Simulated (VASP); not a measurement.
# AlAu4 (P2_13) in VASP: single point with BLYP

Aim: the single point of AlAu4 with BLYP.

Everything below comes from runs of VASP 6.6.1. Logs are shortened: lines on timing, memory, paths and dates and some standing lists are left out, and cuts for length are marked.

**1. The cell of the first run**

The structure is cubic, space group P2_13 (No. 198). Conventional cell: a = 7.243 Å, b = 7.243 Å, c = 7.243 Å, α = 90.00°, β = 90.00°, γ = 90.00°. Within 3.5 Å of Al (site symmetry 3) lie 12 Au at 2.68 to 3.35 Å. Au (site symmetry 1) has 3 Al at 2.77 to 3.35 Å and 9 Au at 2.86 to 3.22 Å within 3.6 Å. Within 3.5 Å of Au (site symmetry 3) lie 3 Al at 2.68 Å and 9 Au at 2.86 to 3.22 Å.

**2. Single point, BLYP**

Contents of INCAR:

```
PREC     = Accurate       # precision mode
ENCUT    = 520            # plane-wave cutoff, eV
EDIFF    = 1E-7           # SCF threshold, eV
ISMEAR   = 0              # smearing method
SIGMA    = 0.1            # smearing width, eV
LREAL    = Auto         
LASPH    = T              # aspherical terms in the spheres
NELM     = 60             # most SCF steps
ALGO     = Fast           # electronic algorithm
ISIF     = 2              # what is computed and relaxed
LWAVE    = F              # write WAVECAR
LCHARG   = F              # write CHGCAR
GGA      = B5             # functional
ALDAX    = 1.0          
AGGAX    = 1.0          
AGGAC    = 1.0          
ALDAC    = 0.0          
NBANDS   = 110            # bands
```

Contents of KPOINTS:

```
Automatic mesh
0
Gamma
  4 4 4
```

Contents of POSCAR:

```
AlAu4
1.0
    7.2433059811      0.0000000000      0.0000000000
    0.0000000000      7.2433059811      0.0000000000
    0.0000000000      0.0000000000      7.2433059811
Al Au
4 16
Direct
    0.6813851202      0.6813851202      0.6813851202
    0.8186148798      0.3186148798      0.1813851202
    0.1813851202      0.8186148798      0.3186148798
    0.3186148798      0.1813851202      0.8186148798
    0.1528201571      0.1941166807      0.4749385067
    0.3471798429      0.8058833193      0.9749385067
    0.6528201571      0.3058833193      0.5250614933
    0.8471798429      0.6941166807      0.0250614933
    0.4749385067      0.1528201571      0.1941166807
    0.9749385067      0.3471798429      0.8058833193
    0.5250614933      0.6528201571      0.3058833193
    0.0250614933      0.8471798429      0.6941166807
    0.1941166807      0.4749385067      0.1528201571
    0.8058833193      0.9749385067      0.3471798429
    0.3058833193      0.5250614933      0.6528201571
    0.6941166807      0.0250614933      0.8471798429
    0.0731746443      0.0731746443      0.0731746443
    0.4268253557      0.9268253557      0.5731746443
    0.5731746443      0.4268253557      0.9268253557
    0.9268253557      0.5731746443      0.4268253557
```

Potentials or basis: VASP PAW PBE potentials, release 64 (Al, Au).

On the command line:

```bash
$ cat potpaw_PBE.64/Al/POTCAR potpaw_PBE.64/Au/POTCAR > POTCAR
$ mpirun -np 1 vasp_std > vasp.out
```

OUTCAR:

```text
PREC = Accurate
   ENCUT = 520
   EDIFF = 1E-7
   ISMEAR = 0
   LREAL = Auto
   LASPH = T
   NELM = 60
   ISIF = 2
   GGA = B5

 ion  position               nearest neighbor table
   1  0.681  0.681  0.681-  18 2.68  19 2.68  20 2.68   8 2.77  12 2.77  16 2.77   7 2.95  15 2.95
                            11 2.95  14 3.35   6 3.35  10 3.35
   2  0.819  0.319  0.181-  17 2.68  19 2.68  20 2.68   7 2.77   9 2.77  14 2.77  10 2.95  13 2.95
                             8 2.95   5 3.35  11 3.35  16 3.35
   3  0.181  0.819  0.319-  17 2.68  18 2.68  20 2.68   6 2.77  11 2.77  13 2.77  12 2.95   5 2.95
                            14 2.95   8 3.35   9 3.35  15 3.35
   4  0.319  0.181  0.819-  17 2.68  18 2.68  19 2.68   5 2.77  10 2.77  15 2.77   6 2.95   9 2.95
                            16 2.95  13 3.35   7 3.35  12 3.35
   5  0.153  0.194  0.475-   4 2.77  18 2.86  15 2.94  10 2.94   3 2.95  17 3.09  13 3.11   9 3.11
                            14 3.11  12 3.11  20 3.22   2 3.35
   6  0.347  0.806  0.975-   3 2.77  17 2.86  13 2.94  11 2.94   4 2.95  18 3.09  12 3.11  15 3.11
                             9 3.11  16 3.11  19 3.22   1 3.35
   7  0.653  0.306  0.525-   2 2.77  20 2.86  14 2.94   9 2.94   1 2.95  19 3.09  10 3.11  16 3.11
                            15 3.11  11 3.11  18 3.22   4 3.35
   8  0.847  0.694  0.025-   1 2.77  19 2.86  16 2.94  12 2.94   2 2.95  20 3.09  14 3.11  11 3.11
                            10 3.11  13 3.11  17 3.22   3 3.35
   9  0.475  0.153  0.194-   2 2.77  19 2.86  14 2.94   7 2.94   4 2.95  17 3.09  13 3.11   5 3.11
[... 9 lines left out ...]
  14  0.806  0.975  0.347-   2 2.77  17 2.86   9 2.94   7 2.94   3 2.95  20 3.09   8 3.11  11 3.11
                             5 3.11  12 3.11  18 3.22   1 3.35
  15  0.306  0.525  0.653-   4 2.77  19 2.86  10 2.94   5 2.94   1 2.95  18 3.09   6 3.11  12 3.11
                            11 3.11   7 3.11  20 3.22   3 3.35
  16  0.694  0.025  0.847-   1 2.77  18 2.86  12 2.94   8 2.94   4 2.95  19 3.09  10 3.11   7 3.11
                             6 3.11   9 3.11  17 3.22   2 3.35
  17  0.073  0.073  0.073-   2 2.68   3 2.68   4 2.68   6 2.86  10 2.86  14 2.86   5 3.09  13 3.09
                             9 3.09   8 3.22  12 3.22  16 3.22
  18  0.427  0.927  0.573-   1 2.68   3 2.68   4 2.68   5 2.86  11 2.86  16 2.86  12 3.09  15 3.09
                             6 3.09  14 3.22   7 3.22   9 3.22
  19  0.573  0.427  0.927-   1 2.68   2 2.68   4 2.68   8 2.86   9 2.86  15 2.86  10 3.09   7 3.09
                            16 3.09  13 3.22   6 3.22  11 3.22
  20  0.927  0.573  0.427-   1 2.68   2 2.68   3 2.68   7 2.86  12 2.86  13 2.86   8 3.09  11 3.09
                            14 3.09   5 3.22  10 3.22  15 3.22

  LATTYP: Found a simple cubic cell.
 ALAT       =     7.2433059811

  Lattice vectors:

 A1 = (   7.2433059811,   0.0000000000,   0.0000000000)
 A2 = (   0.0000000000,   7.2433059811,   0.0000000000)
 A3 = (   0.0000000000,   0.0000000000,   7.2433059811)

Analysis of symmetry for initial positions (statically):
=====================================================================
 Subroutine PRICEL returns:
 Original cell was already a primitive cell.

 Routine SETGRP: Setting up the symmetry group for a
 simple cubic supercell.

 Subroutine GETGRP returns: Found 12 space group operations
 (whereof  3 operations were pure point group operations)
 out of a pool of 48 trial point group operations.

The static configuration has the point symmetry C_3 .
 The point group associated with its full space group is T   .

Analysis of symmetry for dynamics (positions and initial velocities):
=====================================================================
 Subroutine PRICEL returns:
 Original cell was already a primitive cell.

 Routine SETGRP: Setting up the symmetry group for a
 simple cubic supercell.

 Subroutine GETGRP returns: Found 12 space group operations
 (whereof  3 operations were pure point group operations)
 out of a pool of 48 trial point group operations.

The dynamic configuration has the point symmetry C_3 .
 The point group associated with its full space group is T   .

 Subroutine INISYM returns: Found 12 space group operations
 (whereof  3 operations are pure point group operations),
 and found     1 'primitive' translations

----------------------------------------------------------------------------------------

                                     Primitive cell

  volume of cell :     380.0235

  direct lattice vectors                    reciprocal lattice vectors
     7.243305981  0.000000000  0.000000000     0.138058506  0.000000000  0.000000000
[... 64 lines left out ...]
     0.000000000  0.000000000  0.034514626     0.000000000  0.000000000  0.250000000

  Length of vectors
     0.034514626  0.034514626  0.034514626

  Shift w.r.t. Gamma in fractional coordinates (k-lattice)
     0.000000000  0.000000000  0.000000000

 Subroutine IBZKPT returns following result:
 ===========================================

 Found     11 irreducible k-points:

 Following reciprocal coordinates:
            Coordinates               Weight
  0.000000  0.000000  0.000000      1.000000
  0.250000  0.000000  0.000000      6.000000
  0.500000  0.000000  0.000000      3.000000
  0.250000  0.250000  0.000000     12.000000
  0.500000  0.250000  0.000000      6.000000
 -0.250000  0.500000  0.000000      6.000000
  0.500000  0.500000  0.000000      3.000000
  0.250000  0.250000  0.250000      8.000000
  0.500000  0.250000  0.250000     12.000000
  0.500000  0.500000  0.250000      6.000000
  0.500000  0.500000  0.500000      1.000000
   k-points           NKPTS =     11   k-points in BZ     NKDIM =     11   number of bands    NBANDS=    110
   number of dos      NEDOS =    301   number of ions     NIONS =     20
   total plane-waves  NPLWV = 157464
   dimension x,y,z NGX =    54 NGY =   54 NGZ =   54
   dimension x,y,z NGXF=   108 NGYF=  108 NGZF=  108
   ions per type =               4  16
   NGX,Y,Z   is equivalent  to a cutoff of  12.39, 12.39, 12.39 a.u.
   NGXF,Y,Z  is equivalent  to a cutoff of  24.79, 24.79, 24.79 a.u.
 SYSTEM =  unknown system
   PREC   = accura    normal or accurate (medium, high low for compatibility)
   ISTART =      0    job   : 0-new  1-cont  2-samecut
   ICHARG =      2    charge: 1-file 2-atom 10-const
   ISPIN  =      1    spin polarized calculation?
   LNONCOLLINEAR =      F non collinear calculations
   LSORBIT =      F    spin-orbit coupling
   LASPH  =      T    aspherical Exc in radial PAW
   ENCUT  =  520.0 eV  38.22 Ry    6.18 a.u.  13.47 13.47 13.47*2*pi/ulx,y,z
   NELM   =     60;   NELMIN=  2; NELMDL= -5     # of ELM steps
   EDIFF  = 0.1E-06   stopping-criterion for ELM
   LREAL  =      T    real-space projection
   EDIFFG = 0.1E-05   stopping-criterion for IOM
   NSW    =      0    number of steps for IOM
   IBRION =     -1    ionic relax: 0-MD 1-quasi-New 2-CG
   NFREE  =      0    steps in history (QN), initial steepest desc. (CG)
   ISIF   =      2    stress and relaxation
   ISYM   =      2    0-nonsym 1-usesym 2-fastsym
   POTIM  = 0.5000    time-step for ionic-motion
   TEBEG  =    0.0;   TEEND  =   0.0 temperature during run
   PSTRESS=    0.0 pullay stress
   NELECT =     188.0000    total number of electrons
   NUPDOWN=      -1.0000    fix difference up-down
   EMIN   =  10.00;   EMAX   =-10.00  energy-range for DOS
   EFERMI =   0.00;   METHOD = LEGACY
   ISMEAR =     0;   SIGMA  =   0.10  broadening in eV -4-tet -1-fermi 0-gaus
   EFERMI_NEDOS =   21; number of points for ismear=-14 and -15
   IALGO  =     68    algorithm
   IMIX   =      4    mixing-type and parameters
     AMIX     =   0.40;   BMIX     =  1.00
     AMIX_MAG =   1.60;   BMIX_MAG =  1.00
  volume/ion in A,a.u.               =      19.00       128.23
  Fermi-wavevector in a.u.,A,eV,Ry     =   1.294764  2.446749 22.808995  1.676414
  Thomas-Fermi vector in A             =   2.426326
   LORBIT       =      0    0 simple, 1 ext, 2 COOP (PROOUT), +10 PAW based schemes
   GGA     = B5    functional components
   LHFCALC =     F    Hartree Fock is set to
   AEXX    =    0.0000 exact exchange contribution
   IVDW    =     0    specifies the selected vdW correction
   LEPSILON=     F    determine dielectric tensor
   LRPA    =     F    only Hartree local field effects (RPA)
 non-spin polarized calculation
 RMM-DIIS sequential band-by-band and
 Gauss-broadening in eV      SIGMA  =   0.10
  energy-cutoff  :      520.00
  volume of cell :      380.02
 maximum number of plane-waves:     10274
 NGX is ok and might be reduce to    54
   NGX = 27   NGY = 27   NGZ = 27

 number of electron     188.0000009 magnetization

 Free energy of the ion-electron system (eV)
  ---------------------------------------------------
  ext. energy  EPLUGINS =         0.00000000
  ---------------------------------------------------
  free energy    TOTEN  =       -54.48800706 eV

  energy without entropy =      -54.46807559  energy(sigma->0) =      -54.47804132

 E-fermi :   8.2029     XC(G=0): -10.9490

 val. band max:        8.1084378427   @ k =   0.5000   0.2500   0.2500
 cond. band min:       8.2858701475   @ k =   0.5000   0.5000   0.2500
 fundamental gap:      0.1774323049
 Fermi energy:         8.2028533072

 k-point     1 :       0.0000    0.0000    0.0000
  band No.  band energies     occupation
      1      -1.2166      2.00000
      2       0.9711      2.00000
      3       0.9711      2.00000
      4       0.9711      2.00000
      5       1.6894      2.00000
      6       1.6894      2.00000
[... 1188 lines left out ...]
    105      10.8688      0.00000
    106      10.8688      0.00000
 [bands above 106 left out]

------------------------ aborting loop because EDIFF is reached ----------------------------------------

  FORCE on cell =-STRESS in cart. coord.  units (eV):
  Direction    XX          YY          ZZ          XY          YZ          ZX
  --------------------------------------------------------------------------------------
  -------------------------------------------------------------------------------------
  Total        0.9157654      0.9157654      0.9157654      0.0000000     -0.0000000      0.0000000
  in kB        3.8608623      3.8608623      3.8608623      0.0000000     -0.0000000      0.0000000
  external PRESSURE =       3.8608623 kB  Pullay stress =       0.0000000 kB

 VOLUME and BASIS-vectors are now :
 -----------------------------------------------------------------------------
  energy-cutoff  :      520.00
  volume of cell :      380.02
      direct lattice vectors                 reciprocal lattice vectors
     7.243305981  0.000000000  0.000000000     0.138058506  0.000000000  0.000000000
     0.000000000  7.243305981  0.000000000     0.000000000  0.138058506  0.000000000
     0.000000000  0.000000000  7.243305981     0.000000000  0.000000000  0.138058506

 POSITION                                       TOTAL-FORCE (eV/Angst)
 -----------------------------------------------------------------------------------
      4.93548      4.93548      4.93548        -0.004884     -0.004884     -0.004884
      5.92948      2.30783      1.31383         0.004884      0.004884     -0.004884
      1.31383      5.92948      2.30783        -0.004884      0.004884      0.004884
      2.30783      1.31383      5.92948         0.004884     -0.004884      0.004884
      1.10692      1.40605      3.44012        -0.013412      0.003792     -0.014998
      2.51473      5.83726      7.06178         0.013412     -0.003792     -0.014998
[... 12 lines left out ...]
      4.15168      3.09163      6.71328        -0.004472      0.004472      0.004472
      6.71328      4.15168      3.09163         0.004472     -0.004472      0.004472
 -----------------------------------------------------------------------------------
    total drift:                                0.000000      0.000000      0.000000

  FREE ENERGIE OF THE ION-ELECTRON SYSTEM (eV)
  ---------------------------------------------------
  free  energy   TOTEN  =       -54.4880070553 eV

  energy  without entropy=      -54.4680755944  energy(sigma->0) =      -54.47804132
```

It took 13 min on 1 thread of Intel Xeon Platinum 8259CL at 2.50GHz (Skylake/Cascade Lake), shared host; peak memory 0.57 GiB.

What came out:

```yaml
Free_energy: -54.4880 eV
Pressure: 0.4 GPa
Largest_force: 0.020 eV/Å
Band_gap_on_the_k_mesh: zero (band 94 reaches 8.88 eV, above the bottom of band 95 at 7.80 eV)
```

Forces in eV/Å, atoms in the order of the input:
```
Al  -0.005 -0.005 -0.005
Al   0.005  0.005 -0.005
Al  -0.005  0.005  0.005
Al   0.005 -0.005  0.005
Au  -0.013  0.004 -0.015
Au   0.013 -0.004 -0.015
Au  -0.013 -0.004  0.015
Au   0.013  0.004  0.015
Au  -0.015 -0.013  0.004
Au  -0.015  0.013 -0.004
Au   0.015 -0.013 -0.004
Au   0.015  0.013  0.004
Au   0.004 -0.015 -0.013
Au  -0.004 -0.015  0.013
Au  -0.004  0.015 -0.013
Au   0.004  0.015  0.013
Au  -0.004 -0.004 -0.004
Au   0.004  0.004 -0.004
Au  -0.004  0.004  0.004
Au   0.004 -0.004  0.004
```

Caveat: the PAW data sets were made with another functional, which shifts forces and pressure a little; spin-orbit coupling is left out, which moves the levels of the heavy elements.
